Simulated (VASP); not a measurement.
# Gap, carriers and strain in NiS2, part 7 of 9

Aim: the gap of NiS2, the masses at its band edges and their response to strain. The start is a computed cell from the Materials Project.

VASP 6.6.1, plane waves and PAW; the level of theory is named at each step.

Still holding for the runs below: This run has no spin polarisation, although Ni can carry a moment.

So far. Step 18 (Bands of the strained cell): The run ends at a pressure of -0.84 GPa, with forces up to 6.2e-4 eV/Å.

## Step 19: Strained cell, atoms relaxed

Level of this step: PBEsol, no spin polarisation; plane waves and PAW (Ni, S) (VASP).

INCAR

```
SYSTEM = NiS2
PREC = Accurate
ENCUT = 400
EDIFF = 1E-06
NELM = 100
ISMEAR = 0
SIGMA = 0.02
LREAL = .FALSE.
ALGO = Normal
GGA = PS
NBANDS = 17
LORBIT = 11
LWAVE = .FALSE.
LCHARG = .FALSE.
KPAR = 4
IBRION = 2
NSW = 30
ISIF = 2
EDIFFG = -0.003
```

POSCAR

```
NiS2
1.0
    1.6567357990      0.9565168600      6.1150909000
   -1.6567357990      0.9565168600      6.1150909000
    0.0000000000     -1.9130337190      6.1150909000
Ni S
1 2
Direct
    0.0000000000      0.0000000000      0.0000000000
    0.6043289796      0.6043289796      0.6043289796
    0.3956710204      0.3956710204      0.3956710204
```

KPOINTS

```
Automatic mesh
0
Gamma
10 10 10
0 0 0
```

Potentials, in the order of the species: Ni and S (PBE family, release 64).

Launch:

```
$ mpirun -np 4 vasp_std
```

What it wrote:

```text
[... set-up lines as in an earlier step ...]
 entering main loop
       N       E                     dE             d eps       ncg     rms          rms(c)
DAV:   1     0.118727087045E+03    0.11873E+03   -0.84684E+03  3960   0.103E+03
DAV:   2    -0.799603588717E+01   -0.12672E+03   -0.12099E+03  4412   0.239E+02
DAV:   3    -0.187169265276E+02   -0.10721E+02   -0.10561E+02  5092   0.776E+01
DAV:   4    -0.189389375839E+02   -0.22201E+00   -0.22169E+00  5260   0.119E+01
[...]
DAV:  13    -0.157213299319E+02    0.26722E-03   -0.74783E-04  4592   0.624E-01    0.656E-02
DAV:  14    -0.157213403996E+02   -0.10468E-04   -0.15724E-04  5316   0.120E-01    0.189E-02
DAV:  15    -0.157213407938E+02   -0.39424E-06   -0.88302E-06  5242   0.342E-02
   1 F= -.15721341E+02 E0= -.15721341E+02  d E =-.157213E+02
[...]
N       E                     dE             d eps       ncg     rms          rms(c)
DAV:   1    -0.157215238699E+02   -0.18347E-03   -0.19945E-02  3975   0.806E-01    0.984E-02
DAV:   2    -0.157216655804E+02   -0.14171E-03   -0.16102E-03  5566   0.380E-01    0.445E-02
DAV:   3    -0.157216735577E+02   -0.79772E-05   -0.20717E-04  4865   0.336E-01    0.478E-02
DAV:   4    -0.157216517201E+02    0.21838E-04   -0.65994E-05  5038   0.196E-01    0.154E-02
DAV:   5    -0.157216511484E+02    0.57171E-06   -0.76984E-06  5252   0.251E-02
   2 F= -.15721651E+02 E0= -.15721651E+02  d E =-.310355E-03
 trial-energy change:   -0.000310  1 .order   -0.000313   -0.000449   -0.000178
 step:   1.6578(harm=  1.6578)  dis= 0.00545  next Energy=   -15.721713 (dE=-0.372E-03)
[...]
N       E                     dE             d eps       ncg     rms          rms(c)
DAV:   1    -0.157216524551E+02   -0.73500E-06   -0.87938E-03  3978   0.535E-01    0.667E-02
DAV:   2    -0.157217143217E+02   -0.61867E-04   -0.70582E-04  5491   0.240E-01    0.283E-02
DAV:   3    -0.157217182280E+02   -0.39064E-05   -0.77621E-05  4879   0.205E-01    0.314E-02
DAV:   4    -0.157217092603E+02    0.89677E-05   -0.28134E-05  5031   0.128E-01    0.109E-02
DAV:   5    -0.157217088592E+02    0.40113E-06   -0.34390E-06  4126   0.182E-02
   3 F= -.15721709E+02 E0= -.15721709E+02  d E =-.368065E-03
[...]
reached required accuracy - stopping structural energy minimisation
```

It took 44 s on 4 MPI ranks of Intel Xeon 6975P-C (Granite Rapids), shared host; peak memory 1.2 GiB; 2.9 min of CPU time.

Parts of OUTCAR (step 19):

```text
  Total       -0.2006072     -0.2006072     -0.1293029      0.0000000     -0.0000000      0.0000000
  in kB       -5.5278595     -5.5278595     -3.5630256      0.0000000     -0.0000000      0.0000000
  external PRESSURE =      -4.8729149 kB  Pullay stress =       0.0000000 kB

 POSITION                                       TOTAL-FORCE (eV/Angst)
 -----------------------------------------------------------------------------------
      0.00000      0.00000      0.00000         0.000000     -0.000000     -0.000000
      0.00000      0.00000     11.08113         0.000000     -0.000000     -0.000504
      0.00000      0.00000      7.26415         0.000000      0.000000      0.000504
 -----------------------------------------------------------------------------------
    total drift:                                0.000000     -0.000000     -0.000000

  FREE ENERGIE OF THE ION-ELECTRON SYSTEM (eV)
  ---------------------------------------------------
  free  energy   TOTEN  =       -15.7217088592 eV

  energy  without entropy=      -15.7217088592  energy(sigma->0) =      -15.72170886

[... 2 parts as in an earlier step ...]

[... 2 further parts left out ...]
[key lines of the parts left out:]
E-fermi :   4.3842
```

## Step 20: Bands of the strained cell

INCAR, as its differences from that of step 19:

```diff
@@ -10,3 +10,3 @@
 GGA = PS
-NBANDS = 17
+NBANDS = 24
 LORBIT = 11
@@ -15,5 +15,2 @@
 KPAR = 4
-IBRION = 2
-NSW = 30
 ISIF = 2
-EDIFFG = -0.003
```

POSCAR

```
NiS2
1.0
    1.6567357990      0.9565168600      6.1150909000
   -1.6567357990      0.9565168600      6.1150909000
    0.0000000000     -1.9130337190      6.1150909000
Ni S
1 2
Direct
    0.0000000000      0.0000000000      0.0000000000
    0.6040316817      0.6040316817      0.6040316817
    0.3959683183      0.3959683183      0.3959683183
```

KPOINTS is that of step 19.

KPOINTS_OPT

```
Line mode
16
Line-mode
Reciprocal
  0.00000000   0.00000000   0.00000000 GAMMA
  0.50000000   0.00000000   0.00000000 L

  0.50000000   0.00000000   0.00000000 L
  0.50000000   0.18297795  -0.18297795 B1

  0.81702205   0.50000000   0.18297795 B
  0.50000000   0.50000000   0.50000000 Z

  0.50000000   0.50000000   0.50000000 Z
  0.00000000   0.00000000   0.00000000 GAMMA

  0.00000000   0.00000000   0.00000000 GAMMA
  0.34148898   0.00000000  -0.34148898 X

  0.65851102   0.34148898   0.00000000 Q
  0.50000000   0.50000000   0.00000000 F

  0.50000000   0.50000000   0.00000000 F
  0.65851102   0.65851102   0.18297795 P1

  0.65851102   0.65851102   0.18297795 P1
  0.50000000   0.50000000   0.50000000 Z

  0.50000000   0.00000000   0.00000000 L
  0.81702205   0.34148898   0.34148898 P
```

Launch:

```
$ mpirun -np 4 vasp_std
```

What it wrote:

```text
[... set-up lines as in an earlier step ...]
 entering main loop
       N       E                     dE             d eps       ncg     rms          rms(c)
DAV:   1     0.118799848960E+03    0.11880E+03   -0.79469E+03  5608   0.730E+02
DAV:   2    -0.803872976796E+01   -0.12684E+03   -0.11643E+03  6400   0.192E+02
DAV:   3    -0.187420012880E+02   -0.10703E+02   -0.10567E+02  7016   0.610E+01
DAV:   4    -0.189459938656E+02   -0.20399E+00   -0.20383E+00  6632   0.890E+00
[...]
DAV:  14    -0.157217070622E+02   -0.11034E-04   -0.86186E-05  7016   0.594E-02    0.106E-02
DAV:  15    -0.157217084654E+02   -0.14032E-05   -0.42180E-06  7072   0.118E-02    0.608E-03
DAV:  16    -0.157217087516E+02   -0.28622E-06   -0.37750E-07  5576   0.330E-03
   1 F= -.15721709E+02 E0= -.15721709E+02  d E =-.398616E-13
 Start KPOINTS_OPT (optional k-point list driver)
k-point batch [1-116\144]
       N       E                     dE             ncg
DAV:   1     0.138203268890E+05   -0.45234E+05     5592
DAV:   2    -0.805470231701E+03   -0.14626E+05     6408
DAV:   3    -0.201589336006E+04   -0.12104E+04     7080
DAV:   4    -0.203878796665E+04   -0.22895E+02     6688
DAV:   5    -0.203944121427E+04   -0.65325E+00     7600
DAV:   6    -0.203947066226E+04   -0.29448E-01     7496
DAV:   7    -0.203947127456E+04   -0.61230E-03     7872
DAV:   8    -0.203947128315E+04   -0.85846E-05     5136
DAV:   9    -0.203947128350E+04   -0.35899E-06     5312
k-point batch [117-144\144]
       N       E                     dE             ncg
DAV:   1     0.471011500373E+05   -0.12424E+05     1344
DAV:   2     0.435075394227E+05   -0.35936E+04     1544
DAV:   3     0.432017326791E+05   -0.30581E+03     1728
DAV:   4     0.431957173699E+05   -0.60153E+01     1632
DAV:   5     0.431955467266E+05   -0.17064E+00     1840
DAV:   6     0.431955386845E+05   -0.80421E-02     1816
DAV:   7     0.431955384982E+05   -0.18631E-03     1928
DAV:   8     0.431955384953E+05   -0.29155E-05     1272
DAV:   9     0.431955384952E+05   -0.98720E-07     1296
```

Run time: 57 s. Hardware: 4 MPI ranks; peak memory 1.5 GiB; 3.7 min of CPU time.

From OUTCAR (step 20):

```text
  Total       -0.2098727     -0.2098727     -0.1444797      0.0000000     -0.0000000     -0.0000000
  in kB       -5.7831780     -5.7831780     -3.9812301      0.0000000     -0.0000000     -0.0000000
  external PRESSURE =      -5.1825287 kB  Pullay stress =       0.0000000 kB

 POSITION                                       TOTAL-FORCE (eV/Angst)
 -----------------------------------------------------------------------------------
      0.00000      0.00000      0.00000         0.000000     -0.000000     -0.000000
      0.00000      0.00000     11.08113         0.000000     -0.000000     -0.000373
      0.00000      0.00000      7.26415         0.000000      0.000000      0.000373
 -----------------------------------------------------------------------------------
    total drift:                               -0.000000     -0.000000     -0.000000

  FREE ENERGIE OF THE ION-ELECTRON SYSTEM (eV)
  ---------------------------------------------------
  free  energy   TOTEN  =       -15.7217087516 eV

  energy  without entropy=      -15.7217087516  energy(sigma->0) =      -15.72170875

[... 2 parts as in an earlier step ...]

[... 1 further part left out ...]
[key lines of the parts left out:]
E-fermi :   4.3625
```

Electronic bands along the path, in eV, zero at the valence-band top; v1 is the highest filled band, c1 the lowest empty one:

```tsv
point	v4	v3	v2	v1	c1	c2	c3	c4
Γ	-1.75	-0.36	-0.25	-0.25	1.70	1.70	6.00	6.08
0.53 of the way	-2.33	-1.58	-1.15	-0.79	0.76	1.46	5.67	7.14
L	-2.44	-2.42	-2.33	-2.07	1.29	1.46	4.76	6.44
0.47 of the way	-2.76	-2.46	-1.99	-1.62	0.62	1.15	5.74	8.00
B1	-3.22	-2.55	-1.71	-1.68	0.61	0.64	6.76	7.60
jump to B	-3.22	-2.55	-1.71	-1.68	0.61	0.64	6.76	7.60
0.53 of the way	-2.25	-1.37	-1.25	-0.83	0.70	0.85	6.52	7.31
Z	-1.58	-1.39	-0.21	-0.21	1.66	1.66	5.52	7.73
0.47 of the way	-1.71	-0.87	-0.23	-0.23	1.68	1.68	5.64	6.89
Γ	-1.75	-0.36	-0.25	-0.25	1.70	1.70	6.00	6.08
0.47 of the way	-2.33	-1.58	-1.46	-0.31	0.63	1.04	6.73	8.10
X	-3.24	-2.56	-1.75	-1.65	0.55	0.69	6.65	8.16
jump to Q	-3.24	-2.56	-1.75	-1.65	0.55	0.69	6.65	8.16
0.47 of the way	-2.69	-2.47	-1.74	-1.73	0.81	0.89	6.67	7.43
F	-2.46	-2.44	-2.15	-1.93	0.94	1.54	5.27	6.95
0.47 of the way	-2.46	-2.43	-2.15	-1.94	0.96	1.54	5.23	6.87
P1	-2.47	-2.39	-2.14	-1.99	1.03	1.52	5.09	6.72
0.47 of the way	-2.24	-1.39	-1.08	-0.98	0.25	1.49	5.99	6.53
Z	-1.58	-1.39	-0.21	-0.21	1.66	1.66	5.52	7.73
jump to L	-2.44	-2.42	-2.33	-2.07	1.29	1.46	4.76	6.44
0.47 of the way	-2.45	-2.43	-2.22	-2.09	1.22	1.48	4.82	6.56
P	-2.47	-2.39	-2.14	-1.99	1.03	1.52	5.09	6.72
```

Of the projections kept (Ni, S), the largest for each band there; the rest of the weight can lie on other orbitals:

```tsv
point	v4	v3	v2	v1	c1	c2	c3	c4
Γ	Ni 0.90	S 0.98	S 0.89	S 0.89	S 0.55	S 0.55	Ni 0.57	S 0.77
L	Ni 1.00	Ni 0.97	S 0.88	Ni 0.91	S 0.51	S 0.56	Ni 0.85	Ni 0.52
B1	S 0.68	Ni 1.00	Ni 0.85	Ni 0.82	Ni 0.52	S 0.52	Ni 0.81	Ni 0.58
B	S 0.68	Ni 1.00	Ni 0.85	Ni 0.82	Ni 0.52	S 0.52	Ni 0.81	Ni 0.58
Z	S 0.97	Ni 0.81	S 0.89	S 0.89	S 0.55	S 0.55	Ni 0.63	S 0.92
Γ	Ni 0.90	S 0.98	S 0.89	S 0.89	S 0.55	S 0.55	Ni 0.57	S 0.77
```

On this path the gap is indirect, 0.23 eV, with the valence top between Γ and X and the conduction bottom between Γ and X. The least direct gap is 0.66 eV.

## Step 21: Strained cell, atoms relaxed

INCAR, as its differences from that of step 20:

```diff
@@ -10,3 +10,3 @@
 GGA = PS
-NBANDS = 24
+NBANDS = 17
 LORBIT = 11
@@ -15,2 +15,5 @@
 KPAR = 4
+IBRION = 2
+NSW = 30
 ISIF = 2
+EDIFFG = -0.003
```

POSCAR

```
NiS2
1.0
    1.6567357990      0.9565168600      6.1765491000
   -1.6567357990      0.9565168600      6.1765491000
    0.0000000000     -1.9130337190      6.1765491000
Ni S
1 2
Direct
    0.0000000000      0.0000000000      0.0000000000
    0.6043289796      0.6043289796      0.6043289796
    0.3956710204      0.3956710204      0.3956710204
```

KPOINTS is that of step 20.

Launch:

```
$ mpirun -np 4 vasp_std
```

What it wrote:

```text
[... set-up lines as in an earlier step ...]
 entering main loop
       N       E                     dE             d eps       ncg     rms          rms(c)
DAV:   1     0.116762902871E+03    0.11676E+03   -0.85079E+03  3984   0.102E+03
DAV:   2    -0.809624162488E+01   -0.12486E+03   -0.11897E+03  4375   0.235E+02
DAV:   3    -0.187395427414E+02   -0.10643E+02   -0.10497E+02  5110   0.767E+01
DAV:   4    -0.189533202174E+02   -0.21378E+00   -0.21347E+00  5218   0.118E+01
[...]
DAV:  13    -0.157203057029E+02    0.26860E-03   -0.79015E-04  4464   0.645E-01    0.584E-02
DAV:  14    -0.157203189118E+02   -0.13209E-04   -0.15943E-04  5241   0.114E-01    0.206E-02
DAV:  15    -0.157203190110E+02   -0.99234E-07   -0.80565E-06  5239   0.343E-02
   1 F= -.15720319E+02 E0= -.15720319E+02  d E =-.157203E+02
[...]
N       E                     dE             d eps       ncg     rms          rms(c)
DAV:   1    -0.157205284821E+02   -0.20957E-03   -0.23076E-02  3983   0.863E-01    0.106E-01
DAV:   2    -0.157206962275E+02   -0.16775E-03   -0.18579E-03  5463   0.396E-01    0.473E-02
DAV:   3    -0.157207055962E+02   -0.93687E-05   -0.20121E-04  4782   0.330E-01    0.488E-02
DAV:   4    -0.157206838488E+02    0.21747E-04   -0.67810E-05  5050   0.199E-01    0.186E-02
DAV:   5    -0.157206843437E+02   -0.49497E-06   -0.95286E-06  5390   0.296E-02
   2 F= -.15720684E+02 E0= -.15720684E+02  d E =-.365333E-03
 trial-energy change:   -0.000365  1 .order   -0.000362   -0.000513   -0.000211
 step:   1.7013(harm=  1.7013)  dis= 0.00598  next Energy=   -15.720755 (dE=-0.436E-03)
[...]
N       E                     dE             d eps       ncg     rms          rms(c)
DAV:   1    -0.157206824906E+02    0.13582E-05   -0.11433E-02  3974   0.609E-01    0.766E-02
DAV:   2    -0.157207647012E+02   -0.82211E-04   -0.91602E-04  5490   0.274E-01    0.324E-02
DAV:   3    -0.157207709003E+02   -0.61991E-05   -0.10185E-04  4868   0.235E-01    0.359E-02
DAV:   4    -0.157207591897E+02    0.11711E-04   -0.36932E-05  5013   0.147E-01    0.125E-02
DAV:   5    -0.157207596792E+02   -0.48952E-06   -0.45462E-06  4497   0.209E-02
   3 F= -.15720760E+02 E0= -.15720760E+02  d E =-.440668E-03
[...]
reached required accuracy - stopping structural energy minimisation
```

The job ended after 45 s (4 MPI ranks; peak memory 1.2 GiB; 2.9 min of CPU time).

From OUTCAR (step 21):

```text
  Total       -0.2061775     -0.2061775     -0.1398717      0.0000000     -0.0000000      0.0000000
  in kB       -5.6248223     -5.6248223     -3.8159044      0.0000000     -0.0000000      0.0000000
  external PRESSURE =      -5.0218497 kB  Pullay stress =       0.0000000 kB

 POSITION                                       TOTAL-FORCE (eV/Angst)
 -----------------------------------------------------------------------------------
      0.00000     -0.00000      0.00000        -0.000000      0.000000     -0.000000
      0.00000      0.00000     11.20399         0.000000     -0.000000     -0.000262
      0.00000      0.00000      7.32566         0.000000      0.000000      0.000262
 -----------------------------------------------------------------------------------
    total drift:                                0.000000      0.000000     -0.000000

  FREE ENERGIE OF THE ION-ELECTRON SYSTEM (eV)
  ---------------------------------------------------
  free  energy   TOTEN  =       -15.7207596792 eV

  energy  without entropy=      -15.7207596792  energy(sigma->0) =      -15.72075968

[... 2 parts as in an earlier step ...]

[... 2 further parts left out ...]
[key lines of the parts left out:]
E-fermi :   4.2370
```

(Continued in part 8 of 9.)

[Lines on the potential files, build, host, timing and source positions are cut from VASP's logs without a mark.]

[Logs are printed without paths, hosts, clocks, repeated set-up lines and the standing remarks that a program may print on its own settings, such as how far it seeks lower states.]

[Hosts, paths, dates, database ids (printed as entryN), source tags and the programs' standing remarks are cut or masked in the printed files.]

[In band tables of VASP the shares of atoms and orbitals are scaled to a sum of 1 inside the atoms' spheres.]
